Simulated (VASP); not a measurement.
# CaNiN (P4_2/mmc) in VASP: a series of runs, part 2 of 2

VASP 6.6.1. Earlier steps stand in the parts before.

### Step 3. Single point, PBEsol

This run uses another cell than the first one, of 14.30 Å³/atom, 1.031 times its volume.

Input file INCAR:

```
SYSTEM = CaNiN
PREC     = Accurate       ! precision mode
ENCUT    = 520            ! plane-wave cutoff, eV
EDIFF    = 1E-6           ! SCF threshold, eV
ISMEAR   = 0              ! smearing method
SIGMA    = 0.1            ! smearing width, eV
LREAL    = .False.        ! projectors in reciprocal space
LASPH    = .True.         ! aspherical terms in the spheres
NELM     = 60             ! most SCF steps
ALGO     = Normal         ! electronic algorithm
ISIF     = 2              ! what is computed and relaxed
LWAVE    = .False.        ! write WAVECAR
LCHARG   = .False.        ! write CHGCAR
GGA      = PS             ! functional
NBANDS   = 34             ! bands
```

Input file KPOINTS:

```
regular mesh
0
Gamma
  10 10 6
  0 0 0
```

Input file POSCAR:

```
CaNiN
1.0
    3.5126848118      0.0000000000      0.0000000000
    0.0000000000      3.5126848118      0.0000000000
    0.0000000000      0.0000000000      6.9521166355
Ca Ni N
2 2 2
Direct
    0.0000000000      0.0000000000      0.2500000000
    0.0000000000      0.0000000000      0.7500000000
    0.5000000000      0.5000000000      0.0000000000
    0.5000000000      0.5000000000      0.5000000000
    0.0000000000      0.5000000000      0.0000000000
    0.5000000000      0.0000000000      0.5000000000
```

Potentials or basis: VASP PAW PBE potentials, release 64 (Ca_sv, Ni, N).

Started as:

```bash
> cat potpaw_PBE.64/Ca_sv/POTCAR potpaw_PBE.64/Ni/POTCAR potpaw_PBE.64/N/POTCAR > POTCAR
> mpirun -np 1 vasp_std > vasp.out
```

OUTCAR:

```text
SYSTEM = CaNiN
   PREC = Accurate
   ENCUT = 520
   EDIFF = 1E-6
   ISMEAR = 0
   LREAL = .False.
   LASPH = .True.
   NELM = 60
   ISIF = 2
   GGA = PS

 ion  position               nearest neighbor table
   1  0.000  0.000  0.250-   5 2.47   6 2.47   5 2.47   6 2.47   3 3.03   4 3.03   3 3.03   3 3.03
                             4 3.03   4 3.03   3 3.03   4 3.03
   2  0.000  0.000  0.750-   5 2.47   6 2.47   5 2.47   6 2.47   3 3.03   4 3.03   3 3.03   3 3.03
                             4 3.03   4 3.03   3 3.03   4 3.03
   3  0.500  0.500  0.000-   5 1.76   5 1.76   1 3.03   1 3.03   2 3.03   1 3.03   2 3.03   2 3.03
                             1 3.03   2 3.03
   4  0.500  0.500  0.500-   6 1.76   6 1.76   1 3.03   1 3.03   2 3.03   2 3.03   1 3.03   2 3.03
                             1 3.03   2 3.03
   5  0.000  0.500  0.000-   3 1.76   3 1.76   1 2.47   1 2.47   2 2.47   2 2.47
   6  0.500  0.000  0.500-   4 1.76   4 1.76   1 2.47   2 2.47   1 2.47   2 2.47

  LATTYP: Found a simple tetragonal cell.
 ALAT       =     3.5126848118
 C/A-ratio  =     1.9791461540

  Lattice vectors:

 A1 = (   3.5126848118,   0.0000000000,   0.0000000000)
 A2 = (   0.0000000000,   3.5126848118,   0.0000000000)
 A3 = (   0.0000000000,   0.0000000000,   6.9521166355)

Analysis of symmetry for initial positions (statically):
[... 183 lines left out ...]

 E-fermi :   5.2833     XC(G=0): -11.0135

 val. band max:        5.2717541698   @ k =   0.4000   0.0000   0.0000
 cond. band min:       5.2878664921   @ k =   0.4000   0.1000   0.0000
 fundamental gap:      0.0161123224
 Fermi energy:         5.2833014688

 k-point     1 :       0.0000    0.0000    0.0000
  band No.  band energies     occupation
      1     -34.4630      2.00000
      2     -34.4348      2.00000
      3     -15.9565      2.00000
      4     -15.5468      2.00000
      5     -15.5468      2.00000
      6     -15.5066      2.00000
[... 877 lines left out ...]
     33      10.8347      0.00000
     34      10.9442      0.00000

 [... further k-points ...]
[... 5 lines left out ...]
  --------------------------------------------------------------------------------------
  -------------------------------------------------------------------------------------
  Total        0.2225940      0.2225940      0.1035748     -0.0000000      0.0000000      0.0000000
  in kB        4.1574647      4.1574647      1.9345025     -0.0000000      0.0000000      0.0000000
  external PRESSURE =       3.4164773 kB  Pullay stress =       0.0000000 kB

 VOLUME and BASIS-vectors are now :
 -----------------------------------------------------------------------------
  energy-cutoff  :      520.00
  volume of cell :       85.78
      direct lattice vectors                 reciprocal lattice vectors
     3.512684812  0.000000000  0.000000000     0.284682530  0.000000000  0.000000000
     0.000000000  3.512684812  0.000000000     0.000000000  0.284682530  0.000000000
     0.000000000  0.000000000  6.952116636     0.000000000  0.000000000  0.143841085

 POSITION                                       TOTAL-FORCE (eV/Angst)
 -----------------------------------------------------------------------------------
      0.00000      0.00000      1.73803        -0.000000      0.000000     -0.000000
      0.00000      0.00000      5.21409         0.000000      0.000000     -0.000000
      1.75634      1.75634      0.00000        -0.000000     -0.000000      0.000000
      1.75634      1.75634      3.47606        -0.000000     -0.000000      0.000000
      0.00000      1.75634      0.00000        -0.000000     -0.000000      0.000000
      1.75634      0.00000      3.47606        -0.000000     -0.000000      0.000000
 -----------------------------------------------------------------------------------
    total drift:                                0.000000      0.000000      0.000000

  FREE ENERGIE OF THE ION-ELECTRON SYSTEM (eV)
  ---------------------------------------------------
  free  energy   TOTEN  =       -38.2112781805 eV

  energy  without entropy=      -38.2002358302  energy(sigma->0) =      -38.20575701
```

OSZICAR:

```text
N       E                     dE             d eps       ncg     rms          rms(c)
DAV:   1     0.490666345042E+03    0.49067E+03   -0.23681E+04  5712   0.166E+03
DAV:   2     0.116253309614E+02   -0.47904E+03   -0.45707E+03  5762   0.431E+02
DAV:   3    -0.450289048214E+02   -0.56654E+02   -0.54833E+02  8472   0.145E+02
DAV:   4    -0.483903232737E+02   -0.33614E+01   -0.33207E+01  8862   0.305E+01
DAV:   5    -0.485846734589E+02   -0.19435E+00   -0.19422E+00  9344   0.635E+00    0.333E+01
DAV:   6    -0.658888742024E+02   -0.17304E+02   -0.19457E+02  7428   0.181E+02    0.617E+01
DAV:   7    -0.417351538952E+02    0.24154E+02   -0.54350E+01  7582   0.893E+01    0.168E+01
DAV:   8    -0.380923942757E+02    0.36428E+01   -0.16904E+01  7872   0.582E+01    0.487E+00
DAV:   9    -0.381966091874E+02   -0.10421E+00   -0.30915E+00  8358   0.120E+01    0.124E+00
DAV:  10    -0.382119055541E+02   -0.15296E-01   -0.20359E-01  9278   0.249E+00    0.921E-01
DAV:  11    -0.382120498283E+02   -0.14427E-03   -0.15650E-02  8056   0.948E-01    0.461E-01
DAV:  12    -0.382113231766E+02    0.72665E-03   -0.25669E-03  8532   0.508E-01    0.109E-01
DAV:  13    -0.382113092021E+02    0.13974E-04   -0.42767E-04  8784   0.156E-01    0.101E-01
DAV:  14    -0.382112801674E+02    0.29035E-04   -0.66760E-05  9136   0.110E-01    0.369E-02
DAV:  15    -0.382112783729E+02    0.17944E-05   -0.17106E-05  8124   0.330E-02    0.134E-02
DAV:  16    -0.382112781805E+02    0.19240E-06   -0.26485E-06  5692   0.202E-02
   1 F= -.38211278E+02 E0= -.38205757E+02  d E =-.110424E-01
```

Wall time 4.5 min (1 thread of Intel Xeon 6975P-C, shared host); peak memory 0.36 GiB.

What came out:

| Item | Value |
| --- | --- |
| Free energy | -38.2113 eV |
| Pressure | 0.3 GPa |
| Band gap on the k mesh | zero (band 25 reaches 5.78 eV, above the bottom of band 26 at 3.74 eV) |

Caveat: the PAW data sets were made with another functional, which shifts forces and pressure a little; the run has no spin polarisation.

### Step 4. Single point, PBEsol (volume scaled by 1.03, then relaxed in part)

Input file INCAR:

```
SYSTEM = CaNiN
  ALGO = Normal
  EDIFF = 1E-6
  ENCUT = 520
  GGA = PS
  ISIF = 2
  ISMEAR = 0
  LASPH = .True.
  LCHARG = .True.
  LELF = .True.
  LREAL = .False.
  LVHAR = .True.
  LWAVE = .False.
  NBANDS = 34
  NELM = 80
  PREC = Accurate
  SIGMA = 0.1
```

Input file KPOINTS:

```
k-points
0
Gamma
  10 10 6
  0 0 0
```

Changes to POSCAR since step 3:

```diff
@@ -2,5 +2,5 @@
 1.0
-    3.5126848118      0.0000000000      0.0000000000
-    0.0000000000      3.5126848118      0.0000000000
-    0.0000000000      0.0000000000      6.9521166355
+    3.5346141383      0.0000000000      0.0000000000
+    0.0000000000      3.5346141383      0.0000000000
+    0.0000000000      0.0000000000      7.0721036900
 Ca Ni N
```

Potentials or basis: VASP PAW PBE potentials, release 64 (Ca_sv, Ni, N).

Started as:

```bash
> cat potpaw_PBE.64/Ca_sv/POTCAR potpaw_PBE.64/Ni/POTCAR potpaw_PBE.64/N/POTCAR > POTCAR
> mpirun -np 1 vasp_std > vasp.out
```

OUTCAR:

```text
SYSTEM = CaNiN
   EDIFF = 1E-6
   ENCUT = 520
   GGA = PS
   ISIF = 2
   ISMEAR = 0
   LASPH = .True.
   LREAL = .False.
   NELM = 80
   PREC = Accurate

 ion  position               nearest neighbor table
   1  0.000  0.000  0.250-   3 3.06   4 3.06   3 3.06   4 3.06   3 3.06   4 3.06   3 3.06   4 3.06

   2  0.000  0.000  0.750-   3 3.06   4 3.06   3 3.06   4 3.06   3 3.06   4 3.06   3 3.06   4 3.06

   3  0.500  0.500  0.000-   5 1.77   5 1.77   1 3.06   1 3.06   2 3.06   1 3.06   2 3.06   2 3.06
                             1 3.06   2 3.06
   4  0.500  0.500  0.500-   6 1.77   6 1.77   1 3.06   1 3.06   2 3.06   2 3.06   1 3.06   2 3.06
                             1 3.06   2 3.06
   5  0.000  0.500  0.000-   3 1.77   3 1.77
   6  0.500  0.000  0.500-   4 1.77   4 1.77

  LATTYP: Found a simple tetragonal cell.
 ALAT       =     3.5346141383
 C/A-ratio  =     2.0008135014

  Lattice vectors:

 A1 = (   3.5346141383,   0.0000000000,   0.0000000000)
 A2 = (   0.0000000000,   3.5346141383,   0.0000000000)
 A3 = (   0.0000000000,   0.0000000000,   7.0721036900)

Analysis of symmetry for initial positions (statically):
=====================================================================
 Subroutine PRICEL returns:
 Original cell was already a primitive cell.

 Routine SETGRP: Setting up the symmetry group for a
 simple tetragonal supercell.

 Subroutine GETGRP returns: Found 16 space group operations
 (whereof  8 operations were pure point group operations)
 out of a pool of 16 trial point group operations.

The static configuration has the point symmetry D_2h.
 The point group associated with its full space group is D_4h.

Analysis of symmetry for dynamics (positions and initial velocities):
=====================================================================
 Subroutine PRICEL returns:
 Original cell was already a primitive cell.

 Routine SETGRP: Setting up the symmetry group for a
 simple tetragonal supercell.

 Subroutine GETGRP returns: Found 16 space group operations
 (whereof  8 operations were pure point group operations)
 out of a pool of 16 trial point group operations.

The dynamic configuration has the point symmetry D_2h.
 The point group associated with its full space group is D_4h.

 Subroutine INISYM returns: Found 16 space group operations
 (whereof  8 operations are pure point group operations),
 and found     1 'primitive' translations

----------------------------------------------------------------------------------------

                                     Primitive cell

  volume of cell :      88.3553

  direct lattice vectors                    reciprocal lattice vectors
     3.534614138  0.000000000  0.000000000     0.282916313  0.000000000  0.000000000
     0.000000000  3.534614138  0.000000000     0.000000000  0.282916313  0.000000000
     0.000000000  0.000000000  7.072103690     0.000000000  0.000000000  0.141400642

  length of vectors
     3.534614138  3.534614138  7.072103690     0.282916313  0.282916313  0.141400642

  position of ions in fractional coordinates (direct lattice)
     0.000000000  0.000000000  0.250000000
     0.000000000  0.000000000  0.750000000
     0.500000000  0.500000000  0.000000000
     0.500000000  0.500000000  0.500000000
     0.000000000  0.500000000  0.000000000
[... 42 lines left out ...]
  0.300000  0.000000  0.000000      4.000000
  0.400000  0.000000  0.000000      4.000000
  0.500000  0.000000  0.000000      2.000000
[... 16 lines left out ...]
  0.100000  0.000000  0.166667      8.000000
  0.200000  0.000000  0.166667      8.000000
 [... further k-points ...]
   k-points           NKPTS =     84   k-points in BZ     NKDIM =     84   number of bands    NBANDS=     34
   number of dos      NEDOS =    301   number of ions     NIONS =      6
   total plane-waves  NPLWV =  42336
   dimension x,y,z NGX =    28 NGY =   28 NGZ =   54
   dimension x,y,z NGXF=    56 NGYF=   56 NGZF=  108
   ions per type =               2   2   2
   NGX,Y,Z   is equivalent  to a cutoff of  13.17, 13.17, 12.69 a.u.
   NGXF,Y,Z  is equivalent  to a cutoff of  26.34, 26.34, 25.39 a.u.
 SYSTEM =  CaNiN
   PREC   = accura    normal or accurate (medium, high low for compatibility)
   ISTART =      0    job   : 0-new  1-cont  2-samecut
   ICHARG =      2    charge: 1-file 2-atom 10-const
   ISPIN  =      1    spin polarized calculation?
   LNONCOLLINEAR =      F non collinear calculations
   LSORBIT =      F    spin-orbit coupling
   LASPH  =      T    aspherical Exc in radial PAW
   ENCUT  =  520.0 eV  38.22 Ry    6.18 a.u.   6.57  6.57 13.15*2*pi/ulx,y,z
   NELM   =     80;   NELMIN=  2; NELMDL= -5     # of ELM steps
   EDIFF  = 0.1E-05   stopping-criterion for ELM
   LREAL  =      F    real-space projection
   EDIFFG = 0.1E-04   stopping-criterion for IOM
   NSW    =      0    number of steps for IOM
   IBRION =     -1    ionic relax: 0-MD 1-quasi-New 2-CG
   NFREE  =      0    steps in history (QN), initial steepest desc. (CG)
   ISIF   =      2    stress and relaxation
   ISYM   =      2    0-nonsym 1-usesym 2-fastsym
   POTIM  = 0.5000    time-step for ionic-motion
   TEBEG  =    0.0;   TEEND  =   0.0 temperature during run
   PSTRESS=    0.0 pullay stress
   NELECT =      50.0000    total number of electrons
   NUPDOWN=      -1.0000    fix difference up-down
   EMIN   =  10.00;   EMAX   =-10.00  energy-range for DOS
   EFERMI =   0.00;   METHOD = LEGACY
   ISMEAR =     0;   SIGMA  =   0.10  broadening in eV -4-tet -1-fermi 0-gaus
   EFERMI_NEDOS =   21; number of points for ismear=-14 and -15
   IALGO  =     38    algorithm
   IMIX   =      4    mixing-type and parameters
     AMIX     =   0.40;   BMIX     =  1.00
     AMIX_MAG =   1.60;   BMIX_MAG =  1.00
  volume/ion in A,a.u.               =      14.73        99.38
  Fermi-wavevector in a.u.,A,eV,Ry     =   1.354110  2.558897 24.947832  1.833614
  Thomas-Fermi vector in A             =   2.481309
   LORBIT       =      0    0 simple, 1 ext, 2 COOP (PROOUT), +10 PAW based schemes
   GGA     = PS    functional components
   LHFCALC =     F    Hartree Fock is set to
   AEXX    =    0.0000 exact exchange contribution
   IVDW    =     0    specifies the selected vdW correction
   LEPSILON=     F    determine dielectric tensor
   LRPA    =     F    only Hartree local field effects (RPA)
 non-spin polarized calculation
 Gauss-broadening in eV      SIGMA  =   0.10
  energy-cutoff  :      520.00
  volume of cell :       88.36
 maximum number of plane-waves:      2426
 NGX is ok and might be reduce to    28
   NGX = 13   NGY = 13   NGZ = 27

 number of electron      49.9999987 magnetization

 Free energy of the ion-electron system (eV)
  ---------------------------------------------------
  ext. energy  EPLUGINS =         0.00000000
  ---------------------------------------------------
  free energy    TOTEN  =       -38.19188447 eV

  energy without entropy =      -38.18008239  energy(sigma->0) =      -38.18598343

 E-fermi :   5.0515     XC(G=0): -10.8660

 val. band max:        5.0368322036   @ k =   0.4000   0.0000   0.0000
 cond. band min:       5.0529743681   @ k =   0.4000   0.1000   0.0000
 fundamental gap:      0.0161421645
 Fermi energy:         5.0514579126

 k-point     1 :       0.0000    0.0000    0.0000
  band No.  band energies     occupation
      1     -34.8083      2.00000
      2     -34.7856      2.00000
      3     -16.2262      2.00000
      4     -15.8885      2.00000
      5     -15.8885      2.00000
      6     -15.8554      2.00000
[... 877 lines left out ...]
     33      10.4933      0.00000
     34      10.5979      0.00000

 [... further k-points ...]

------------------------ aborting loop because EDIFF is reached ----------------------------------------

  FORCE on cell =-STRESS in cart. coord.  units (eV):
  Direction    XX          YY          ZZ          XY          YZ          ZX
  --------------------------------------------------------------------------------------
  -------------------------------------------------------------------------------------
  Total       -1.4860148     -1.4860148     -1.6027358      0.0000000      0.0000000      0.0000000
  in kB      -26.9464208    -26.9464208    -29.0629628      0.0000000      0.0000000      0.0000000
  external PRESSURE =     -27.6519348 kB  Pullay stress =       0.0000000 kB

 VOLUME and BASIS-vectors are now :
 -----------------------------------------------------------------------------
  energy-cutoff  :      520.00
  volume of cell :       88.36
      direct lattice vectors                 reciprocal lattice vectors
     3.534614138  0.000000000  0.000000000     0.282916313  0.000000000  0.000000000
     0.000000000  3.534614138  0.000000000     0.000000000  0.282916313  0.000000000
     0.000000000  0.000000000  7.072103690     0.000000000  0.000000000  0.141400642

 POSITION                                       TOTAL-FORCE (eV/Angst)
 -----------------------------------------------------------------------------------
      0.00000      0.00000      1.76803         0.000000      0.000000      0.000000
      0.00000      0.00000      5.30408        -0.000000      0.000000      0.000000
      1.76731      1.76731      0.00000         0.000000      0.000000     -0.000000
      1.76731      1.76731      3.53605         0.000000      0.000000     -0.000000
      0.00000      1.76731      0.00000         0.000000      0.000000     -0.000000
      1.76731      0.00000      3.53605         0.000000      0.000000     -0.000000
 -----------------------------------------------------------------------------------
    total drift:                                0.000000      0.000000      0.000000

  FREE ENERGIE OF THE ION-ELECTRON SYSTEM (eV)
  ---------------------------------------------------
  free  energy   TOTEN  =       -38.1918844737 eV

  energy  without entropy=      -38.1800823864  energy(sigma->0) =      -38.18598343
```

It took 4.1 min on 1 thread of Intel Xeon 6975P-C, shared host; peak memory 0.36 GiB.

Results:

- Free energy: -38.1919 eV
- Pressure: -2.8 GPa
- Band gap on the k mesh: zero (band 25 reaches 5.54 eV, above the bottom of band 26 at 3.55 eV)

Stress tensor (GPa, compression positive):
```
-2.69  0.00  0.00
 0.00 -2.69  0.00
 0.00  0.00 -2.91
```

Levels at points of the mesh, in eV from the Fermi level:
```csv
k point,band 22,band 23,band 24,band 25,band 26,band 27,band 28,band 29
"(0.00, 0.00, 0.00)",-2.08,-2.07,-1.49,-1.49,-1.30,1.42,1.76,2.53
"(0.50, 0.00, 0.00)",-1.49,-1.36,-1.14,0.32,0.64,1.55,1.84,4.21
"(0.50, 0.50, 0.00)",-0.25,0.11,0.12,0.49,0.49,0.53,0.53,0.54
"(0.00, 0.00, 0.50)",-2.11,-1.74,-1.74,-1.50,-1.50,1.76,1.76,2.32
"(0.50, 0.00, 0.50)",-1.53,-1.50,-1.28,0.19,0.64,1.94,2.77,2.82
"(0.50, 0.50, 0.50)",-1.01,0.31,0.31,0.32,0.32,0.72,0.72,2.91
```

Caveat: the cell differs from its parent crystal (volume scaled by 1.03, then relaxed in part); the PAW data sets were made with another functional, which shifts forces and pressure a little; the run has no spin polarisation. Spin polarisation is off, so any magnetic state and its effect on volume and gap are missing.

### Step 5. Summary

| cell | gap on the mesh (eV) | pressure (GPa) |
| --- | --- | --- |
| a = 3.490, b = 3.490, c = 6.830 Å, 6 atoms | none | 4.0 |
| a = 3.513, b = 3.513, c = 6.952 Å, 6 atoms | none | 0.3 |
| a = 3.535, b = 3.535, c = 7.072 Å, 6 atoms | none | -2.8 |

Alike in all rows: task single point; level PBEsol; potentials or basis VASP PAW PBE potentials, release 64 (Ca_sv, Ni, N); no spin polarisation; k mesh 10 × 10 × 6; cutoff (eV) 520; smearing gaussian 0.1 eV.

Caveats: the PAW data sets were made with another functional, which shifts forces and pressure a little; the run has no spin polarisation.

Total energies depend on the potentials used, so only differences within one code and one set of settings carry meaning.
